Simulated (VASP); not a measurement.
# Os4Ru3 in VASP: settings compared

One slab, Os4Ru3, is run at these levels: LDA, PBE, PBEsol; tasks: work function.

Everything below comes from runs of VASP 6.6.1. Logs are shortened: lines on timing, memory, paths and dates and some standing lists are left out, and cuts for length are marked.

## Step 1: The structure

The cell holds a slab with vacuum, 7 atoms: a = 2.727 Å, b = 2.727 Å, c = 27.901 Å, α = 90.00°, β = 90.00°, γ = 120.00°.

## Step 2: Work function, LDA

The input, INCAR:

```
ALGO = Fast
DIPOL = 0.5 0.5 0.500
EDIFF = 1E-6
ENCUT = 520
GGA = CA
IDIPOL = 3
ISIF = 2
ISMEAR = -1
LASPH = True
LCHARG = True
LDIPOL = True
LELF = True
LREAL = False
LVACPOTAV = True
LVHAR = True
LWAVE = False
NELM = 60
PREC = Accurate
SIGMA = 0.05
```

The input, KPOINTS:

```
k-points
0
Gamma
  8 8 1
```

The input, POSCAR:

```
Os4Ru3
1.0
    2.7270104592      0.0000000000      0.0000000000
   -1.3635052296      2.3616603341      0.0000000000
    0.0000000000      0.0000000000     27.9009601800
Os Ru
4 3
Direct
    0.6666666700      0.3333333400      0.2688079533
    0.6666666700      0.3333333400      0.4229359844
    0.6666666700      0.3333333400      0.5770640156
    0.6666666700      0.3333333400      0.7311920467
    0.3333333300      0.6666666600      0.3458719688
    0.3333333300      0.6666666600      0.5000000000
    0.3333333300      0.6666666600      0.6541280312
```

Potentials or basis: VASP PAW LDA potentials, release 64 (Os, Ru_pv).

Command:

```
$ cat potpaw_LDA.64/Os/POTCAR potpaw_LDA.64/Ru_pv/POTCAR > POTCAR
$ mpirun -np 1 vasp_std > vasp.out
```

OUTCAR:

```text
EDIFF = 1E-6
   ENCUT = 520
   GGA = CA
   ISIF = 2
   ISMEAR = -1
   LASPH = True
   LREAL = False
   NELM = 60
   PREC = Accurate

 ion  position               nearest neighbor table
   1  0.667  0.333  0.269-   5 2.66   5 2.66   5 2.66
   2  0.667  0.333  0.423-   5 2.66   6 2.66   5 2.66   6 2.66   5 2.66   6 2.66
   3  0.667  0.333  0.577-   6 2.66   7 2.66   6 2.66   7 2.66   6 2.66   7 2.66
   4  0.667  0.333  0.731-   7 2.66   7 2.66   7 2.66
   5  0.333  0.667  0.346-   1 2.66   1 2.66   2 2.66   2 2.66   1 2.66   2 2.66
   6  0.333  0.667  0.500-   2 2.66   3 2.66   2 2.66   3 2.66   2 2.66   3 2.66
   7  0.333  0.667  0.654-   4 2.66   4 2.66   3 2.66   3 2.66   4 2.66   3 2.66

  LATTYP: Found a hexagonal cell.
 ALAT       =     2.7270104592
 C/A-ratio  =    10.2313359620

  Lattice vectors:

 A1 = (   2.7270104592,   0.0000000000,   0.0000000000)
 A2 = (  -1.3635052296,   2.3616603341,   0.0000000000)
 A3 = (   0.0000000000,   0.0000000000,  27.9009601800)

Analysis of symmetry for initial positions (statically):
=====================================================================
 Subroutine PRICEL returns:
 Original cell was already a primitive cell.

 Routine SETGRP: Setting up the symmetry group for a
 hexagonal supercell.

 Subroutine GETGRP returns: Found 12 space group operations
 (whereof 12 operations were pure point group operations)
 out of a pool of 24 trial point group operations.

The static configuration has the point symmetry D_3h.

Analysis of symmetry for dynamics (positions and initial velocities):
=====================================================================
 Subroutine PRICEL returns:
 Original cell was already a primitive cell.

 Routine SETGRP: Setting up the symmetry group for a
 hexagonal supercell.

 Subroutine GETGRP returns: Found 12 space group operations
 (whereof 12 operations were pure point group operations)
 out of a pool of 24 trial point group operations.

The dynamic configuration has the point symmetry D_3h.

 Subroutine INISYM returns: Found 12 space group operations
 (whereof 12 operations are pure point group operations),
 and found     1 'primitive' translations

----------------------------------------------------------------------------------------

                                     Primitive cell

  volume of cell :     179.6898

  direct lattice vectors                    reciprocal lattice vectors
     2.727010459  0.000000000  0.000000000     0.366701931  0.211715458  0.000000000
    -1.363505230  2.361660334  0.000000000     0.000000000  0.423430917  0.000000000
     0.000000000  0.000000000 27.900960180     0.000000000  0.000000000  0.035841060

  length of vectors
     2.727010459  2.727010459 27.900960180     0.423430917  0.423430917  0.035841060

  position of ions in fractional coordinates (direct lattice)
     0.666666670  0.333333340  0.268807953
     0.666666670  0.333333340  0.422935984
     0.666666670  0.333333340  0.577064016
     0.666666670  0.333333340  0.731192047
     0.333333330  0.666666660  0.345871969
     0.333333330  0.666666660  0.500000000
     0.333333330  0.666666660  0.654128031

  ion indices of the primitive-cell ions
   primitive index   ion index
                 1           1
                 2           2
                 3           3
                 4           4
                 5           5
                 6           6
                 7           7

----------------------------------------------------------------------------------------

 KPOINTS: k-points

Automatic generation of k-mesh.
 Grid dimensions read from file:
 generate k-points for:    8    8    1

 Generating k-lattice:

  Cartesian coordinates                     Fractional coordinates (reciprocal lattice)
     0.045837741  0.026464432  0.000000000     0.125000000 -0.000000000  0.000000000
     0.000000000  0.052928865  0.000000000     0.000000000  0.125000000  0.000000000
     0.000000000  0.000000000  0.035841060     0.000000000  0.000000000  1.000000000

  Length of vectors
     0.052928865  0.052928865  0.035841060

  Shift w.r.t. Gamma in fractional coordinates (k-lattice)
     0.000000000  0.000000000  0.000000000

 Subroutine IBZKPT returns following result:
 ===========================================

 Found     10 irreducible k-points:

 Following reciprocal coordinates:
            Coordinates               Weight
  0.000000  0.000000  0.000000      1.000000
  0.125000  0.000000  0.000000      6.000000
  0.250000  0.000000  0.000000      6.000000
  0.375000  0.000000  0.000000      6.000000
  0.500000  0.000000  0.000000      3.000000
  0.125000  0.125000  0.000000      6.000000
  0.250000  0.125000  0.000000     12.000000
  0.375000  0.125000  0.000000     12.000000
  0.250000  0.250000  0.000000      6.000000
  0.375000  0.250000  0.000000      6.000000
   k-points           NKPTS =     10   k-points in BZ     NKDIM =     10   number of bands    NBANDS=     44
   number of dos      NEDOS =    301   number of ions     NIONS =      7
   total plane-waves  NPLWV =  84000
   dimension x,y,z NGX =    20 NGY =   20 NGZ =  210
   dimension x,y,z NGXF=    40 NGYF=   40 NGZF=  420
   ions per type =               4   3
   NGX,Y,Z   is equivalent  to a cutoff of  12.19, 12.19, 12.51 a.u.
   NGXF,Y,Z  is equivalent  to a cutoff of  24.39, 24.39, 25.03 a.u.
 SYSTEM =  unknown system
   PREC   = accura    normal or accurate (medium, high low for compatibility)
   ISTART =      0    job   : 0-new  1-cont  2-samecut
   ICHARG =      2    charge: 1-file 2-atom 10-const
   ISPIN  =      1    spin polarized calculation?
   LNONCOLLINEAR =      F non collinear calculations
   LSORBIT =      F    spin-orbit coupling
   LASPH  =      T    aspherical Exc in radial PAW
   ENCUT  =  520.0 eV  38.22 Ry    6.18 a.u.   5.07  5.07 51.88*2*pi/ulx,y,z
   NELM   =     60;   NELMIN=  2; NELMDL= -5     # of ELM steps
   EDIFF  = 0.1E-05   stopping-criterion for ELM
   LREAL  =      F    real-space projection
   EDIFFG = 0.1E-04   stopping-criterion for IOM
   NSW    =      0    number of steps for IOM
   IBRION =     -1    ionic relax: 0-MD 1-quasi-New 2-CG
   NFREE  =      0    steps in history (QN), initial steepest desc. (CG)
   ISIF   =      2    stress and relaxation
   ISYM   =      2    0-nonsym 1-usesym 2-fastsym
   POTIM  = 0.5000    time-step for ionic-motion
   TEBEG  =    0.0;   TEEND  =   0.0 temperature during run
   PSTRESS=    0.0 pullay stress
   NELECT =      74.0000    total number of electrons
   NUPDOWN=      -1.0000    fix difference up-down
   EMIN   =  10.00;   EMAX   =-10.00  energy-range for DOS
   EFERMI =   0.00;   METHOD = LEGACY
   ISMEAR =    -1;   SIGMA  =   0.05  broadening in eV -4-tet -1-fermi 0-gaus
   EFERMI_NEDOS =   21; number of points for ismear=-14 and -15
   IALGO  =     68    algorithm
   IMIX   =      4    mixing-type and parameters
     AMIX     =   0.40;   BMIX     =  1.00
     AMIX_MAG =   1.60;   BMIX_MAG =  1.00
  volume/ion in A,a.u.               =      25.67       173.23
  Fermi-wavevector in a.u.,A,eV,Ry     =   1.217992  2.301670 20.184289  1.483503
  Thomas-Fermi vector in A             =   2.353293
   LORBIT       =      0    0 simple, 1 ext, 2 COOP (PROOUT), +10 PAW based schemes
   GGA     = CA    functional components
   LHFCALC =     F    Hartree Fock is set to
   AEXX    =    0.0000 exact exchange contribution
   IVDW    =     0    specifies the selected vdW correction
   LEPSILON=     F    determine dielectric tensor
   LRPA    =     F    only Hartree local field effects (RPA)
 non-spin polarized calculation
 RMM-DIIS sequential band-by-band and
  energy-cutoff  :      520.00
  volume of cell :      179.69
 maximum number of plane-waves:      4877
   NGX = 11   NGY = 11   NGZ =103

 number of electron      74.0000006 magnetization

 dipolmoment           0.000000      0.000000      0.000000 electrons x Angstroem

 Free energy of the ion-electron system (eV)
  ---------------------------------------------------
  ext. energy  EPLUGINS =         0.00000000
  ---------------------------------------------------
  free energy    TOTEN  =       -79.73198937 eV

  energy without entropy =      -79.66739808  energy(sigma->0) =      -79.69969372

 E-fermi :   3.1319     XC(G=0):  -8.4800

 val. band max:        3.0041964488   @ k =   0.2500   0.1250   0.0000
 cond. band min:       3.1346551995   @ k =   0.3750   0.1250   0.0000
 fundamental gap:      0.1304587507
 Fermi energy:         3.1318891333

 k-point     1 :       0.0000    0.0000    0.0000
  band No.  band energies     occupation
      1     -39.9440      2.00000
      2     -39.9430      2.00000
      3     -39.8596      2.00000
      4     -39.4769      2.00000
      5     -39.4769      2.00000
      6     -39.4769      2.00000
[... 36 lines left out ...]
     43       3.4309      0.00504
     44       3.9260      0.00000

 k-point     2 :       0.1250    0.0000    0.0000
  band No.  band energies     occupation
      1     -39.9293      2.00000
      2     -39.9286      2.00000
      3     -39.8454      2.00000
      4     -39.5815      2.00000
      5     -39.5815      2.00000
      6     -39.5015      2.00000
[... 36 lines left out ...]
     43       3.1374      0.94514
     44       3.4263      0.00553

 k-point     3 :       0.2500    0.0000    0.0000
  band No.  band energies     occupation
      1     -39.8939      2.00000
      2     -39.8938      2.00000
      3     -39.8298      2.00000
      4     -39.8293      2.00000
      5     -39.8104      2.00000
      6     -39.7416      2.00000
[... 318 lines left out ...]
     43       5.1365      0.00000
     44       5.2761      0.00000

 k-point    10 :       0.3750    0.2500    0.0000
  band No.  band energies     occupation
      1     -40.0461      2.00000
      2     -40.0460      2.00000
      3     -39.9588      2.00000
      4     -39.8612      2.00000
      5     -39.8611      2.00000
      6     -39.8341      2.00000
[... 36 lines left out ...]
     43       4.8429      0.00000
     44       4.9238      0.00000

------------------------ aborting loop because EDIFF is reached ----------------------------------------

  FORCE on cell =-STRESS in cart. coord.  units (eV):
  Direction    XX          YY          ZZ          XY          YZ          ZX
  --------------------------------------------------------------------------------------
  -------------------------------------------------------------------------------------
  Total      -12.3936720    -12.3936720     -9.4304432      0.0000000      0.0000000      0.0000000
  in kB     -110.5063395   -110.5063395    -84.0851489      0.0000000      0.0000000      0.0000000
  external PRESSURE =    -101.6992759 kB  Pullay stress =       0.0000000 kB

 VOLUME and BASIS-vectors are now :
 -----------------------------------------------------------------------------
  energy-cutoff  :      520.00
  volume of cell :      179.69
      direct lattice vectors                 reciprocal lattice vectors
     2.727010459  0.000000000  0.000000000     0.366701931  0.211715458  0.000000000
    -1.363505230  2.361660334  0.000000000     0.000000000  0.423430917  0.000000000
     0.000000000  0.000000000 27.900960180     0.000000000  0.000000000  0.035841060

 POSITION                                       TOTAL-FORCE (eV/Angst)
 -----------------------------------------------------------------------------------
      1.36351      0.78722      7.50000        -0.000000      0.000000      1.321345
      1.36351      0.78722     11.80032        -0.000000      0.000000     -0.144739
      1.36351      0.78722     16.10064        -0.000000      0.000000      0.144739
      1.36351      0.78722     20.40096        -0.000000      0.000000     -1.321345
      0.00000      1.57444      9.65016         0.000000     -0.000000     -0.827715
      0.00000      1.57444     13.95048        -0.000000     -0.000000      0.000000
      0.00000      1.57444     18.25080         0.000000      0.000000      0.827715
 -----------------------------------------------------------------------------------
    total drift:                                0.000000      0.000041     -0.000000

  FREE ENERGIE OF THE ION-ELECTRON SYSTEM (eV)
  ---------------------------------------------------
  free  energy   TOTEN  =       -79.7319893657 eV

  energy  without entropy=      -79.6673980764  energy(sigma->0) =      -79.69969372

 vacuum level on the upper side and lower side of the slab         8.880         8.880
```

Wall time 1.8 min (1 thread of AMD EPYC 9R45 (Zen 5), shared host); peak memory 0.22 GiB.

What came out:

- Free energy: -79.7320 eV
- Largest force: 1.321 eV/Å
- Band gap on the k mesh: none (metal or under the smearing width)
- Work function of the upper face: 5.75 eV
- Work function of the lower face: 5.75 eV

Forces on the atoms (eV/Å):
```
Os   0.000  0.000  1.321
Os   0.000  0.000 -0.145
Os   0.000  0.000  0.145
Os   0.000  0.000 -1.321
Ru   0.000  0.000 -0.828
Ru   0.000  0.000  0.000
Ru   0.000  0.000  0.828
```

Levels at points of the mesh, in eV from the Fermi level:
```csv
k point,band 32,band 33,band 34,band 35,band 36,band 37,band 38,band 39,band 40,band 41
"(0.00, 0.00, 0.00)",-2.13,-2.13,-2.00,-2.00,-1.17,-1.17,-0.90,-0.57,-0.57,0.09
"(0.50, 0.00, 0.00)",-0.18,0.32,0.81,1.21,1.41,1.42,1.50,1.56,1.84,2.06
```

The run has no spin-orbit coupling, so splittings on Os are missing.

(Continued in part 2 of 2.)
